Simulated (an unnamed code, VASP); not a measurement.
# GeS in two plane-wave programs

Aim: how closely do two programs agree when they are given the same cell, functional and k mesh? Of the first pair: The structure shown is the start of the unnamed-code relaxation below; VASP solves that cell, so the two are compared at the walk's first step.

Calculated with the unnamed code; plane waves, with VASP 6.6.1 beside it; PBEsol with D3(BJ).

## Step 1: The structure

The structure is orthorhombic, space group Pnma (No. 62). Conventional cell: a = 10.028 Å, b = 3.620 Å, c = 3.992 Å, α = 90.00°, β = 90.00°, γ = 90.00°. S has 3 Ge at 2.42 Å nearest. Ge has 3 S at 2.42 Å nearest. Farther neighbours and most contacts between anions are not listed.

## Step 2: unnamed code: relaxation, PBEsol with D3(BJ)

The unnamed code runs on its PAW soft_1 files.

The two programs are compared at the cell with which this relaxation starts, whose forces are those of its first step.

Input file input.yaml:

```yaml
crystal:
  lattice:
    - [10.0283144357, 0.0, 0.0]
    - [0.0, 3.6199177384, 0.0]
    - [0.0, 0.0, 3.9918907515]
  atoms:
    - { symbol: S, position: [0.8543048967, 0.25, 0.4913506448] }
    - { symbol: S, position: [0.6456951033, 0.75, -0.0086493552] }
    - { symbol: S, position: [0.3543048967, 0.25, 1.0086493552] }
    - { symbol: S, position: [0.1456951033, 0.75, 0.5086493552] }
    - { symbol: Ge, position: [0.1165261452, 0.25, 0.1118793015] }
    - { symbol: Ge, position: [0.3834738548, 0.75, 0.6118793015] }
    - { symbol: Ge, position: [0.6165261452, 0.25, 0.3881206985] }
    - { symbol: Ge, position: [0.8834738548, 0.75, 0.8881206985] }
kpoints:
  mp_grid: { grid: [8, 16, 16] }
hamiltonian:
  xc: pbesol
  dispersion: d3bj
  pseudopotentials: { kind: paw, paw: { folder: soft_1 }, xc_functional: pbe }
scf:
  occupations: { method: gaussian, width: 0.02 }
output:
  forces: true
  stress: true
  eigenvalues: true
relax:
  adjacent_minimum: "off"
  f_tol: 0.001
  max_steps: 60
  cell: { stress_tol: 0.01, fix: [volume] }
```

Started as:

```console
dft run input.yaml --threads 4 --pin off --max-ram 16384MiB --backend cpu --events-out ev --progress --plain --runs-dir out
```

Numbers of over 12 decimals in the logs are rounded to 6 here.

The program printed:

```text
Engine: dft, x86_64-unknown-linux-gnu
Pseudopotentials: kind: paw
Pseudopotential: S, paw, valence charge 6, recommended cutoff 420 eV (normal), soft_1/S.paw
Pseudopotential: Ge, paw, valence charge 14, recommended cutoff 420 eV (normal), soft_1/Ge.paw
Functional definition: PBEsol
  exchange = pbesol_x
  correlation = pbesol_c
Crystal: 8 atoms, lattice volume = 144.912 Å³
Basis set: ecut = 420 eV, 2797 PW (Γ), exchange–correlation on 144×50×54 points (8 copies of the dense FFT grid, shifted against one another)
Bands: 48, of which v1, the nominal top of the filled ones, is band 40 counted from 1 (39 counted from 0)
Symmetry: 8 space group operations
Space group: Pnma (ITA 62), of the structure as read, at distance tolerance 5.3e-5 Å
k-points: 405 of 2048
Non-local potential: S, projectors of the file, l = 0: 2, l = 1: 2, l = 2: 1
Non-local potential: Ge, projectors of the file, l = 0: 2, l = 1: 2, l = 2: 3, l = 3: 1
PAW form: soft (Blöchl's): semilocal exchange-correlation on the pseudo side does not see the compensation charge
PAW frozen core: S, regenerated for the run's functional, and the local potential with it (the file was generated under x = pbe(κ = 0.804, μ = 0.219515), c = pbe(β = 0.066725))
PAW frozen core: Ge, regenerated for the run's functional, and the local potential with it (the file was generated under x = pbe(κ = 0.804, μ = 0.219515), c = pbe(β = 0.066725))
PAW one-centre angular grid: S, 110 points (default); XC on 64 Gauss nodes
PAW one-centre angular grid: Ge, 590 points (default); XC on 64 Gauss nodes
Initial density: superposition of atomic densities (chi_scale 0.1, normalization cell, long waves kept (reshape's long-wave potential 0.01 eV rms))
Initial wavefunctions: pseudopotential atomic-orbital guess
Functional: x = pbesol(κ = 0.804, μ = 0.123457), c = pbesol(β = 0.046)
SCF iter   1: F=—  HF=-20558.614447 eV  |F-HF|=—  |Δ(HF+E_count)|=         —  Δρ=2.97e-2  dr2=1.09e0  ethr=3.10e-3  ⟨swp⟩=7.4  Hψ=80085  notcnv=0
preconditioner: auto → Resta (q_TF=auto, 2.471 Å⁻¹)  ε∞=3.2  [insulator: Δε(μ)=0.522 eV  Ē_g=18.705 eV  σ=0.020 eV  W_gap=1.00  n_scr=42 (ndim 8)  ℏωp=27.6 eV  f_vac=0.000  D(μ)=0.00/eV (n_scr^D=0)  ε∞_Penn≈3.2]
SCF iter   2: F=—  HF=-20558.376528 eV  |F-HF|=—  |Δ(HF+E_count)|=   2.38e-1  Δρ=1.52e-2  dr2=2.56e-1  ethr=1.37e-3  ⟨swp⟩=2.6  Hψ=31930  notcnv=0  defer=1159
SCF iter   3: F=—  HF=-20558.324641 eV  |F-HF|=—  |Δ(HF+E_count)|=   5.19e-2  Δρ=3.08e-3  dr2=1.10e-2  ethr=3.20e-4  ⟨swp⟩=3.1  Hψ=36667  notcnv=0  defer=1159
SCF iter   4: F=—  HF=-20558.318225 eV  |F-HF|=—  |Δ(HF+E_count)|=   6.42e-3  Δρ=1.11e-3  dr2=1.44e-3  ethr=1.38e-5  ⟨swp⟩=2.2  Hψ=36697  notcnv=0  defer=1159
SCF iter   5: F=—  HF=-20558.318326 eV  |F-HF|=—  |Δ(HF+E_count)|=   1.02e-4  Δρ=2.90e-4  dr2=8.71e-5  ethr=1.79e-6  ⟨swp⟩=2.0  Hψ=34481  notcnv=0  defer=1159
SCF iter   6: F=—  HF=-20558.318362 eV  |F-HF|=—  |Δ(HF+E_count)|=   3.60e-5  Δρ=7.72e-5  dr2=7.82e-6  ethr=1.09e-7  ⟨swp⟩=2.1  Hψ=25470  notcnv=0  defer=1159
SCF iter   7: F=—  HF=-20558.318365 eV  |F-HF|=—  |Δ(HF+E_count)|=   3.03e-6  Δρ=2.07e-5  dr2=7.99e-7  ethr=9.78e-9  ⟨swp⟩=2.1  Hψ=26929  notcnv=0  defer=1159
SCF iter   8: F=-20558.318365 eV  HF=-20558.318365 eV  |F-HF|=8.05e-9  |Δ(HF+E_count)|=   4.30e-8  Δρ=4.57e-6  dr2=2.11e-8  ethr=1.25e-10  ⟨swp⟩=11.8  Hψ=87025  notcnv=0
SCF 1 converged in 8 iterations: F = -20558.318365 eV  dr2 = 2.11e-8
  greatest PAW one-centre occupation: 0.998 electrons in one spin orbital (limit 2), on the Ge atom at site 6 (counted from 0), in its partial waves of l = 2
relax step   1: F+E_penalty+E_count = -20558.31836529 eV  Δ(F+E_penalty+E_count) = +0.000e0 eV  max|allowed force component| = 1.028e-1 eV/Å  Δτ_max = 0.0000 Å  P = +1.614 GPa  Ω = 144.912 Å³  fix = [volume]  reactions: volume +1.614 GPa  (8 SCF iters, dr2 threshold 1.00e-7 eV, accepted)
[...]
relax step   6: F+E_penalty+E_count = -20558.32383445 eV  Δ(F+E_penalty+E_count) = -6.480e-5 eV  max|allowed force component| = 7.510e-3 eV/Å  Δτ_max = 0.0065 Å  P = +1.021 GPa  Ω = 144.912 Å³  energy of the carried Pulay correction = +2.441e-17 eV  fix = [volume]  reactions: volume +1.021 GPa  (6 SCF iters, dr2 threshold 4.11e-9 eV, accepted)
[...]
relax step   7: F+E_penalty+E_count = -20558.32385641 eV  Δ(F+E_penalty+E_count) = -2.196e-5 eV  max|allowed force component| = 8.662e-4 eV/Å  Δτ_max = 0.0012 Å  P = +1.021 GPa  Ω = 144.912 Å³  energy of the carried Pulay correction = +1.221e-17 eV  fix = [volume]  reactions: volume +1.021 GPa  (5 SCF iters, dr2 threshold 4.50e-9 eV, accepted)
[...]
relax step   8: F+E_penalty+E_count = -20558.32386198 eV  Δ(F+E_penalty+E_count) = -5.569e-6 eV  max|allowed force component| = 8.704e-4 eV/Å  Δτ_max = 0.0000 Å  P = +1.021 GPa  Ω = 144.912 Å³  fix = [volume]  reactions: volume +1.021 GPa  stress off target by 4.62e-3 GPa on what of the cell is left free  SCF on the basis re-selected at this cell (its energy is not comparable with the rows above)  (6 SCF iters)
basis re-selected at this cell: Δ(F+E_penalty+E_count) = -5.569e-6 eV, ΔP = -0.001 GPa vs the last step (what re-selecting the basis moved, of the pressure what is left beyond the Pulay correction that the steps carried, after the strain that the cell walked since its last selection, with what the two solves' SCF thresholds leave and, on support functions, any second-order correction that the steps lacked; it is no m [...]
SCF converged after 6 iterations
Free energy (F): -20558.323862 eV
Harris-Foulkes:  -20558.323862 eV  (|F-HF|=7.28e-12)
Internal energy: -20558.323862 eV  (E = F + TS)
E sigma→0 (E₀):  -20558.323862 eV
Fermi energy:    9.632212 eV
--- Per-component energies (eV) ---
  E_band       = -483.015425
  E_kinetic    = 793.646203
  E_local      = -8862.292815  (includes V_loc(G=0)·N_el)
  E_nonlocal   = 999.434353
  E_hartree    = 4173.685267
  E_xc         = -641.574477
  E_vxc        = -596.682216  (∫ρ·V_xc dr)
  E_paw        = -10235.972971  (= ΣΔE_a)
  E_vpaw       = -1164.491571  (= ΣTr[D̂ρ^β])
  E_aug_tail   = 0.000066  (compensation charges beyond the density's cutoff)
  E_ewald      = -6786.765523
  E_disp       = -2.403513  (pairwise vdW)
  E_core_change = 3.919549  (= ΣΔE_core)
  E_smearing   = -0.000000  (= −TS)
  E_closure    = -0.000000  (closes the sum)
  Σ components = -20558.323862   (vs F -20558.323862, Δ=0.00e0)
--- Forces (eV/Å), atoms counted from 1 ---
  atom   1  S      0.00087044     0.00000000     0.00009531
  atom   2  S     -0.00087044     0.00000000     0.00009531
  atom   3  S      0.00087044     0.00000000    -0.00009531
  atom   4  S     -0.00087044     0.00000000    -0.00009531
  atom   5  Ge     0.00008528     0.00000000     0.00030309
  atom   6  Ge    -0.00008528     0.00000000     0.00030309
  atom   7  Ge     0.00008528     0.00000000    -0.00030309
  atom   8  Ge    -0.00008528     0.00000000    -0.00030309
  max |Σ_I F_I| component: 0.00e0 eV/Å
--- Stress (GPa, compression-positive) ---
        1.025363       0.000000       0.000000
        0.000000       1.019292       0.000000
        0.000000       0.000000       1.017573
  P = ⅓ Tr σ = 1.0207 GPa (10.207 kbar)
--- Band table (eV; the first three rows and the last of 405) ---
  k-point 0: bands = [... 36 lower, 7.4303, 8.1645, 8.2961, 8.8910, 9.8535, 11.9752, 12.1595, 12.4840, ... 4 higher]
  k-point 1: bands = [... 36 lower, 7.4359, 8.2406, 8.2756, 8.8958, 9.8500, 12.0494, 12.1711, 12.3373, ... 4 higher]
  k-point 2: bands = [... 36 lower, 7.4492, 8.0779, 8.5524, 8.8980, 9.8764, 12.0094, 12.1767, 12.3293, ... 4 higher]
  k-point 404: bands = [... 36 lower, 7.5229, 7.5229, 7.5229, 7.5229, 11.8111, 11.8111, 11.8111, 11.8111, ... 4 higher]
--- Relaxed structure (7 steps of the walk, 7 accepted, 1 SCFs on fresh bases) ---
  F+E_penalty+E_count = -20558.32386198 eV   max|allowed force component| = 8.704e-4 eV/Å   (the final SCF, on the basis selected at the relaxed cell)
  cell:  # Å, volume = 144.9123 Å³
    - [10.033353, 0.0, 0.0]
    - [0.0, 3.635290, 0.0]
    - [0.0, 0.0, 3.973015]
  atoms:
    - { symbol: S, position: [0.854898, 0.25, 0.490300] }
    - { symbol: S, position: [0.645102, 0.75, -0.00969958] }
    - { symbol: S, position: [0.354898, 0.25, 1.009700] }
    - { symbol: S, position: [0.145102, 0.75, 0.509700] }
    - { symbol: Ge, position: [0.115791, 0.25, 0.108371] }
    - { symbol: Ge, position: [0.384209, 0.75, 0.608371] }
    - { symbol: Ge, position: [0.615791, 0.25, 0.391629] }
    - { symbol: Ge, position: [0.884209, 0.75, 0.891629] }
```

It took 2.5 min on 4 threads of Intel Xeon 6975P-C (Granite Rapids), shared host; peak memory 2 GiB.

Reading the cycles: dr2 is the Hartree energy of the density residual (eV), the measure of convergence; HF is the Harris–Foulkes estimate of the energy, which meets the free energy F at convergence.

## Step 3: VASP: single point, PBEsol with D3(BJ), start cell, pair 1

The same cell, functional, mesh and smearing now go to VASP, with its own data sets.

Lines of VASP's logs that name or quote its potential files are left out.

Input file INCAR:

```
SYSTEM = GeS
PREC = Accurate
ENCUT = 410
EDIFF = 1E-06
NELM = 120
ISMEAR = 0
SIGMA = 0.02
LREAL = .FALSE.
ALGO = Normal
GGA = PS
IVDW = 12
NBANDS = 49
LORBIT = 11
LWAVE = .FALSE.
LCHARG = .FALSE.
ISIF = 2
LASPH = .TRUE.
GGA_COMPAT = .FALSE.
EFERMI = MIDGAP
KPAR = 2
```

Input file POSCAR:

```
GeS
1.0
   10.0283140000      0.0000000000      0.0000000000
    0.0000000000      3.6199180000      0.0000000000
    0.0000000000      0.0000000000      3.9918910000
S Ge
4 4
Direct
    0.8543049459      0.2499998619      0.4913505905
    0.6456951538      0.7499998619      0.9913505905
    0.3543049459      0.2499998619      0.0086492843
    0.1456951538      0.7499998619      0.5086492843
    0.1165261927      0.2499998619      0.1118792447
    0.3834739070      0.7499998619      0.6118792447
    0.6165261927      0.2499998619      0.3881206301
    0.8834739070      0.7499998619      0.8881206301
```

Input file KPOINTS:

```
Automatic mesh
0
Gamma
8 16 16
0 0 0
```

The projector-augmented-wave data sets are S and Ge_d (PBE family, release 64).

Started as:

```console
mpirun -np 2 vasp_std
```

The program printed:

```text
[banner, memory and clock lines left out]
running    2 mpi-ranks, on    1 nodes
 distrk:  each k-point on    1 cores,    2 groups
 distr:  one band on    1 cores,    1 groups

 POSCAR found type information on POSCAR S Ge
 POSCAR found :  2 types and       8 ions
|                                                                             |
|               ----> ADVICE to this user running VASP <----                  |
|                                                                             |
|     You enforced a specific xc type in the INCAR file but a different       |
|     [... a line on the potential file left out ...]
|     I HOPE YOU KNOW WHAT YOU ARE DOING!                                     |
|                                                                             |

 LDA part: xc-table for (Slater+PW92), standard interpolation
 POSCAR, INCAR and KPOINTS ok, starting setup
 FFT: planning ... GRIDC
 FFT: planning ... GRID_SOFT
 FFT: planning ... GRID
 WAVECAR not read
 entering main loop
       N       E                     dE             d eps       ncg     rms          rms(c)
DAV:   1     0.852688050237E+03    0.85269E+03   -0.31561E+04 50096   0.339E+03
DAV:   2     0.132059385719E+03   -0.72063E+03   -0.68946E+03 39706   0.897E+02
DAV:   3    -0.269768757198E+02   -0.15904E+03   -0.15169E+03 45899   0.219E+02
DAV:   4    -0.396939306511E+02   -0.12717E+02   -0.12474E+02 48424   0.683E+01
DAV:   5    -0.401160227580E+02   -0.42209E+00   -0.42078E+00 46959   0.130E+01    0.146E+01
DAV:   6    -0.395873681370E+02    0.52865E+00   -0.10052E+00 56141   0.630E+00    0.919E+00
DAV:   7    -0.395507593475E+02    0.36609E-01   -0.53273E-01 53923   0.318E+00    0.105E+00
DAV:   8    -0.395365546932E+02    0.14205E-01   -0.85757E-02 54114   0.219E+00    0.404E-01
DAV:   9    -0.395368667341E+02   -0.31204E-03   -0.81069E-03 46246   0.441E-01    0.137E-01
DAV:  10    -0.395369136265E+02   -0.46892E-04   -0.54918E-04 53778   0.134E-01    0.593E-02
DAV:  11    -0.395369253910E+02   -0.11765E-04   -0.40210E-05 53046   0.448E-02    0.151E-02
DAV:  12    -0.395369258140E+02   -0.42297E-06   -0.70612E-06 42991   0.139E-02
   1 F= -.41939783E+02 E0= -.41939783E+02  d E =-.201976E-64
```

(Part 1 of 2 ends here.)

[Lines on the potential files, build, host, timing and source positions are cut from VASP's logs without a mark.]

[Logs are printed without paths, hosts, clocks, repeated set-up lines and the standing remarks that a program may print on its own settings, such as how far it seeks lower states.]

[Hosts, paths, dates, database ids (printed as entryN), source tags and the programs' standing remarks are cut or masked in the printed files.]

[VASP runs that did not converge can be left out without a line of their own.]
